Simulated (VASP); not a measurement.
# Hf2Ga (I4/mcm) in VASP: a series of runs

The runs below take Hf2Ga through single point, with PBEsol.

All numbers are computed with VASP 6.6.1; they aren't measurements. Logs are shortened: lines on timing, memory, paths and dates and some standing lists are left out, and cuts for length are marked.

### 1 The cell of the first run

It takes space group I4/mcm (No. 140, tetragonal). The conventional cell has a = 6.039 Å, b = 6.039 Å, c = 4.744 Å, α = 90.00°, β = 90.00°, γ = 90.00°. Within 3.4 Å of Hf (site symmetry m2m) lie 11 Hf at 2.58 to 3.25 Å and 4 Ga at 2.58 Å. Within 3.1 Å of Ga (site symmetry 422) lie 2 Ga at 2.37 Å and 8 Hf at 2.58 Å.

### 2 Single point, PBEsol

Contents of INCAR:

```
ALGO = Fast ; EDIFF = 1E-6
ENCUT = 520 ; GGA = PS
ISIF = 2 ; ISMEAR = 0
LASPH = True ; LCHARG = False
LREAL = False ; LWAVE = False
NBANDS = 42 ; NELM = 80
PREC = Accurate ; SIGMA = 0.1
```

Contents of KPOINTS:

```
k-points
0
Gamma
  10 10 10
```

Contents of POSCAR:

```
Hf2Ga
1.0
   -3.0192895891      3.0192895891      2.3720430102
    3.0192895891     -3.0192895891      2.3720430102
    3.0192895891      3.0192895891     -2.3720430102
Hf Ga
4 2
Direct
    0.1510611026      0.6510611026      0.8021222051
    0.6510611026      0.8489388974      0.5000000000
    0.8489388974      0.3489388974      0.1978777949
    0.3489388974      0.1510611026      0.5000000000
    0.7500000000      0.7500000000      0.0000000000
    0.2500000000      0.2500000000      0.0000000000
```

Potentials or basis: VASP PAW PBE potentials, release 64 (Hf_pv, Ga_d).

Run with:

```bash
$ cat potpaw_PBE.64/Hf_pv/POTCAR potpaw_PBE.64/Ga_d/POTCAR > POTCAR
$ mpirun -np 1 vasp_std > vasp.out
```

OUTCAR:

```text
EDIFF = 1E-6
   ENCUT = 520
   GGA = PS
   ISIF = 2
   ISMEAR = 0
   LASPH = True
   LREAL = False
   NELM = 80
   PREC = Accurate

 ion  position               nearest neighbor table
   1  0.151  0.651  0.802-   3 2.58   6 2.58   5 2.58   6 2.58   5 2.58   3 2.91   3 2.91   4 2.99
                             2 2.99   2 2.99   4 2.99   4 3.25   2 3.25   2 3.25   4 3.25
   2  0.651  0.849  0.500-   4 2.58   6 2.58   5 2.58   5 2.58   6 2.58   4 2.91   4 2.91   3 2.99
                             1 2.99   1 2.99   3 2.99   1 3.25   3 3.25   1 3.25   3 3.25
   3  0.849  0.349  0.198-   1 2.58   5 2.58   6 2.58   5 2.58   6 2.58   1 2.91   1 2.91   2 2.99
                             4 2.99   4 2.99   2 2.99   4 3.25   2 3.25   4 3.25   2 3.25
   4  0.349  0.151  0.500-   2 2.58   5 2.58   6 2.58   6 2.58   5 2.58   2 2.91   2 2.91   3 2.99
                             1 2.99   1 2.99   3 2.99   1 3.25   3 3.25   3 3.25   1 3.25
   5  0.750  0.750  0.000-   6 2.37   6 2.37   4 2.58   2 2.58   4 2.58   2 2.58   1 2.58   3 2.58
                             3 2.58   1 2.58
   6  0.250  0.250  0.000-   5 2.37   5 2.37   2 2.58   4 2.58   2 2.58   4 2.58   3 2.58   1 2.58
                             1 2.58   3 2.58

  LATTYP: Found a body centered tetragonal cell.
 ALAT       =     6.0385791782
 C/A-ratio  =     0.7856295132

  Lattice vectors:

 A1 = (  -3.0192895891,   3.0192895891,   2.3720430102)
 A2 = (   3.0192895891,  -3.0192895891,   2.3720430102)
 A3 = (   3.0192895891,   3.0192895891,  -2.3720430102)

Analysis of symmetry for initial positions (statically):
=====================================================================
 Subroutine PRICEL returns:
 Original cell was already a primitive cell.

 Routine SETGRP: Setting up the symmetry group for a
 body centered tetragonal supercell.

 Subroutine GETGRP returns: Found 16 space group operations
 (whereof  8 operations were pure point group operations)
 out of a pool of 16 trial point group operations.

The static configuration has the point symmetry C_4h.
 The point group associated with its full space group is D_4h.

Analysis of symmetry for dynamics (positions and initial velocities):
=====================================================================
 Subroutine PRICEL returns:
 Original cell was already a primitive cell.

 Routine SETGRP: Setting up the symmetry group for a
 body centered tetragonal supercell.

 Subroutine GETGRP returns: Found 16 space group operations
 (whereof  8 operations were pure point group operations)
 out of a pool of 16 trial point group operations.

The dynamic configuration has the point symmetry C_4h.
 The point group associated with its full space group is D_4h.

 Subroutine INISYM returns: Found 16 space group operations
[... 108 lines left out ...]
   NSW    =      0    number of steps for IOM
   IBRION =     -1    ionic relax: 0-MD 1-quasi-New 2-CG
   NFREE  =      0    steps in history (QN), initial steepest desc. (CG)
   ISIF   =      2    stress and relaxation
   ISYM   =      2    0-nonsym 1-usesym 2-fastsym
   POTIM  = 0.5000    time-step for ionic-motion
   TEBEG  =    0.0;   TEEND  =   0.0 temperature during run
   PSTRESS=    0.0 pullay stress
   NELECT =      66.0000    total number of electrons
   NUPDOWN=      -1.0000    fix difference up-down
   EMIN   =  10.00;   EMAX   =-10.00  energy-range for DOS
   EFERMI =   0.00;   METHOD = LEGACY
   ISMEAR =     0;   SIGMA  =   0.10  broadening in eV -4-tet -1-fermi 0-gaus
   EFERMI_NEDOS =   21; number of points for ismear=-14 and -15
   IALGO  =     68    algorithm
   IMIX   =      4    mixing-type and parameters
     AMIX     =   0.40;   BMIX     =  1.00
     AMIX_MAG =   1.60;   BMIX_MAG =  1.00
  volume/ion in A,a.u.               =      14.42        97.28
  Fermi-wavevector in a.u.,A,eV,Ry     =   1.495979  2.826990 30.449194  2.237953
  Thomas-Fermi vector in A             =   2.608054
   LORBIT       =      0    0 simple, 1 ext, 2 COOP (PROOUT), +10 PAW based schemes
   GGA     = PS    functional components
   LHFCALC =     F    Hartree Fock is set to
   AEXX    =    0.0000 exact exchange contribution
   IVDW    =     0    specifies the selected vdW correction
   LEPSILON=     F    determine dielectric tensor
   LRPA    =     F    only Hartree local field effects (RPA)
 non-spin polarized calculation
 RMM-DIIS sequential band-by-band and
 Gauss-broadening in eV      SIGMA  =   0.10
  energy-cutoff  :      520.00
  volume of cell :       86.50
 maximum number of plane-waves:      2353
   NGX = 19   NGY = 19   NGZ = 19

 number of electron      65.9999991 magnetization

 Free energy of the ion-electron system (eV)
  ---------------------------------------------------
  ext. energy  EPLUGINS =         0.00000000
  ---------------------------------------------------
  free energy    TOTEN  =       -47.15218218 eV

  energy without entropy =      -47.13740726  energy(sigma->0) =      -47.14479472

 E-fermi :   7.4440     XC(G=0): -13.2871

 val. band max:        7.4380059131   @ k =  -0.3000   0.1000  -0.0000
 cond. band min:       7.4664055436   @ k =  -0.3000   0.3000   0.2000
 fundamental gap:      0.0283996305
 Fermi energy:         7.4439633001

 k-point     1 :       0.0000    0.0000    0.0000
  band No.  band energies     occupation
      1     -22.6231      2.00000
      2     -22.5939      2.00000
      3     -22.0673      2.00000
      4     -22.0673      2.00000
      5     -21.9748      2.00000
      6     -21.9748      2.00000
[... 1069 lines left out ...]
     41      12.4022      0.00000
     42      13.5271      0.00000

 [... further k-points ...]
[... 5 lines left out ...]
  --------------------------------------------------------------------------------------
  -------------------------------------------------------------------------------------
  Total       32.3773352     32.3773352     32.3565213      0.0000000     -0.0000000      0.0000000
  in kB      599.7352751    599.7352751    599.3497336      0.0000000     -0.0000000      0.0000000
  external PRESSURE =     599.6067613 kB  Pullay stress =       0.0000000 kB

 VOLUME and BASIS-vectors are now :
 -----------------------------------------------------------------------------
  energy-cutoff  :      520.00
  volume of cell :       86.50
      direct lattice vectors                 reciprocal lattice vectors
    -3.019289589  3.019289589  2.372043010     0.000000000  0.165601869  0.210788758
     3.019289589 -3.019289589  2.372043010     0.165601869  0.000000000  0.210788758
     3.019289589  3.019289589 -2.372043010     0.165601869  0.165601869  0.000000000

 POSITION                                       TOTAL-FORCE (eV/Angst)
 -----------------------------------------------------------------------------------
      3.93148      0.91219      0.00000        -0.010857     -0.010857     -0.000000
      2.10710      0.91219      2.37204         0.010857     -0.010857      0.000000
     -0.91219      2.10710      2.37204         0.010857      0.010857     -0.000000
      0.91219      2.10710      0.00000        -0.010857      0.010857      0.000000
      0.00000      0.00000      3.55806         0.000000     -0.000000     -0.000000
      0.00000      0.00000      1.18602         0.000000     -0.000000     -0.000000
 -----------------------------------------------------------------------------------
    total drift:                                0.000000     -0.000000      0.000000

  FREE ENERGIE OF THE ION-ELECTRON SYSTEM (eV)
  ---------------------------------------------------
  free  energy   TOTEN  =       -47.1521821790 eV

  energy  without entropy=      -47.1374072552  energy(sigma->0) =      -47.14479472
```

stdout:

```text
POSCAR found type information on POSCAR HfGa
 POSCAR found :  2 types and       6 ions
 scaLAPACK will be used
 -----------------------------------------------------------------------------
|                                                                             |
|                                                                             |
|     You enforced a specific xc type in the INCAR file but a different       |
|     I HOPE YOU KNOW WHAT YOU ARE DOING!                                     |
|                                                                             |
 -----------------------------------------------------------------------------

 LDA part: xc-table for (Slater+PW92), standard interpolation
 POSCAR, INCAR and KPOINTS ok, starting setup
 FFT: planning ... GRIDC
 FFT: planning ... GRID_SOFT
 FFT: planning ... GRID
 WAVECAR not read
 entering main loop
WARNING in EDDRMM: call to ZHEGV failed, returncode =   8  4     37
```

Run time: 9.4 min. Hardware: 1 thread of Oxide Virtual Turin-like, shared host; peak memory 0.39 GiB.

What came out:

```yaml
Free_energy: -47.1522 eV
Pressure: 60.0 GPa
Largest_force: 0.015 eV/Å
Band_gap_on_the_k_mesh: zero (bands 33 and 34 overlap by 1.11 eV)
```

Forces on the atoms (eV/Å):
```
Hf  -0.011 -0.011  0.000
Hf   0.011 -0.011  0.000
Hf   0.011  0.011  0.000
Hf  -0.011  0.011  0.000
Ga   0.000  0.000  0.000
Ga   0.000  0.000  0.000
```

Caveat: the PAW data sets were made with another functional, which shifts forces and pressure a little; spin-orbit coupling is left out, which moves the levels of the heavy elements.

### 3 Single point, PBEsol

This run uses another cell than the first one, of 16.09 Å³/atom.

Contents of INCAR:

```
PREC = Accurate
ENCUT = 520
EDIFF = 1E-6
ISMEAR = 0
SIGMA = 0.1
LREAL = F
LASPH = T
NELM = 80
ALGO = Fast
ISIF = 2
LWAVE = F
LCHARG = T
GGA = PS
LELF = T
LVHAR = T
NBANDS = 42
```

Contents of KPOINTS:

```
Automatic mesh
0
Gamma
  10 10 10
```

Contents of POSCAR:

```
Hf2Ga
1.0
   -3.1176479807      3.1176479807      2.4832060743
    3.1176479807     -3.1176479807      2.4832060743
    3.1176479807      3.1176479807     -2.4832060743
Hf Ga
4 2
Direct
    0.1522941932      0.6522941932      0.8045883864
    0.6522941932      0.8477058068      0.5000000000
    0.8477058068      0.3477058068      0.1954116136
    0.3477058068      0.1522941932      0.5000000000
    0.7500000000      0.7500000000      0.0000000000
    0.2500000000      0.2500000000      0.0000000000
```

Potentials or basis: VASP PAW PBE potentials, release 64 (Hf_pv, Ga_d).

Run with:

```bash
$ cat potpaw_PBE.64/Hf_pv/POTCAR potpaw_PBE.64/Ga_d/POTCAR > POTCAR
$ mpirun -np 1 vasp_std > vasp.out
```

OUTCAR:

```text
PREC = Accurate
   ENCUT = 520
   EDIFF = 1E-6
   ISMEAR = 0
   LREAL = F
   LASPH = T
   NELM = 80
   ISIF = 2
   GGA = PS

 ion  position               nearest neighbor table
   1  0.152  0.652  0.805-   5 2.67   6 2.67   5 2.67   6 2.67   3 2.69   3 3.02   3 3.02   4 3.13
                             2 3.13   2 3.13   4 3.13   4 3.35   2 3.35   2 3.35   4 3.35
   2  0.652  0.848  0.500-   6 2.67   5 2.67   5 2.67   6 2.67   4 2.69   4 3.02   4 3.02   3 3.13
                             1 3.13   1 3.13   3 3.13   1 3.35   3 3.35   1 3.35   3 3.35
   3  0.848  0.348  0.195-   5 2.67   6 2.67   5 2.67   6 2.67   1 2.69   1 3.02   1 3.02   2 3.13
                             4 3.13   4 3.13   2 3.13   2 3.35   4 3.35   4 3.35   2 3.35
   4  0.348  0.152  0.500-   5 2.67   6 2.67   6 2.67   5 2.67   2 2.69   2 3.02   2 3.02   1 3.13
                             1 3.13   3 3.13   3 3.13   1 3.35   3 3.35   3 3.35   1 3.35
   5  0.750  0.750  0.000-   6 2.48   6 2.48   1 2.67   2 2.67   3 2.67   4 2.67   2 2.67   4 2.67
                             1 2.67   3 2.67
   6  0.250  0.250  0.000-   5 2.48   5 2.48   1 2.67   3 2.67   4 2.67   3 2.67   4 2.67   1 2.67
                             2 2.67   2 2.67

  LATTYP: Found a body centered tetragonal cell.
 ALAT       =     6.2352959614
 C/A-ratio  =     0.7964998260

  Lattice vectors:

 A1 = (  -3.1176479807,   3.1176479807,   2.4832060743)
 A2 = (   3.1176479807,  -3.1176479807,   2.4832060743)
 A3 = (   3.1176479807,   3.1176479807,  -2.4832060743)
[... 191 lines left out ...]
 fundamental gap:      0.0481878409
 Fermi energy:         6.3737421853

 k-point     1 :       0.0000    0.0000    0.0000
  band No.  band energies     occupation
      1     -23.6225      2.00000
      2     -23.6205      2.00000
      3     -23.2426      2.00000
      4     -23.2426      2.00000
      5     -23.1577      2.00000
      6     -23.1577      2.00000
[... 1069 lines left out ...]
     41      10.9879      0.00000
     42      12.0838      0.00000

 [... further k-points ...]
[... 5 lines left out ...]
  --------------------------------------------------------------------------------------
  -------------------------------------------------------------------------------------
  Total       17.9775579     17.9775579     17.9533121      0.0000000      0.0000000      0.0000000
  in kB      298.3419836    298.3419836    297.9396183      0.0000000      0.0000000      0.0000000
  external PRESSURE =     298.2078618 kB  Pullay stress =       0.0000000 kB

 VOLUME and BASIS-vectors are now :
 -----------------------------------------------------------------------------
  energy-cutoff  :      520.00
  volume of cell :       96.54
      direct lattice vectors                 reciprocal lattice vectors
    -3.117647981  3.117647981  2.483206074     0.000000000  0.160377311  0.201352600
     3.117647981 -3.117647981  2.483206074     0.160377311  0.000000000  0.201352600
     3.117647981  3.117647981 -2.483206074     0.160377311  0.160377311  0.000000000

 POSITION                                       TOTAL-FORCE (eV/Angst)
 -----------------------------------------------------------------------------------
      4.06725      0.94960      0.00000        -0.004636     -0.004636      0.000000
      2.16805      0.94960      2.48321         0.004636     -0.004636      0.000000
     -0.94960      2.16805      2.48321         0.004636      0.004636     -0.000000
      0.94960      2.16805      0.00000        -0.004636      0.004636      0.000000
      0.00000      0.00000      3.72481         0.000000      0.000000     -0.000000
      0.00000      0.00000      1.24160         0.000000      0.000000     -0.000000
 -----------------------------------------------------------------------------------
    total drift:                               -0.000000     -0.000000      0.000000

  FREE ENERGIE OF THE ION-ELECTRON SYSTEM (eV)
  ---------------------------------------------------
  free  energy   TOTEN  =       -49.8952790202 eV

  energy  without entropy=      -49.8741509783  energy(sigma->0) =      -49.88471500
```

It took 12 min on 1 thread of Oxide Virtual Turin-like, shared host; peak memory 0.44 GiB.

Results:

| Quantity | Value |
| --- | --- |
| Free energy | -49.8953 eV |
| Pressure | 29.8 GPa |
| Largest force | 0.007 eV/Å |
| Band gap on the k mesh | zero (bands 33 and 34 overlap by 1.31 eV) |

Forces in eV/Å, atoms in the order of the input:
```
Hf  -0.005 -0.005  0.000
Hf   0.005 -0.005  0.000
Hf   0.005  0.005  0.000
Hf  -0.005  0.005  0.000
Ga   0.000  0.000  0.000
Ga   0.000  0.000  0.000
```

Caveat: the PAW data sets were made with another functional, which shifts forces and pressure a little; spin-orbit coupling is left out, which moves the levels of the heavy elements.
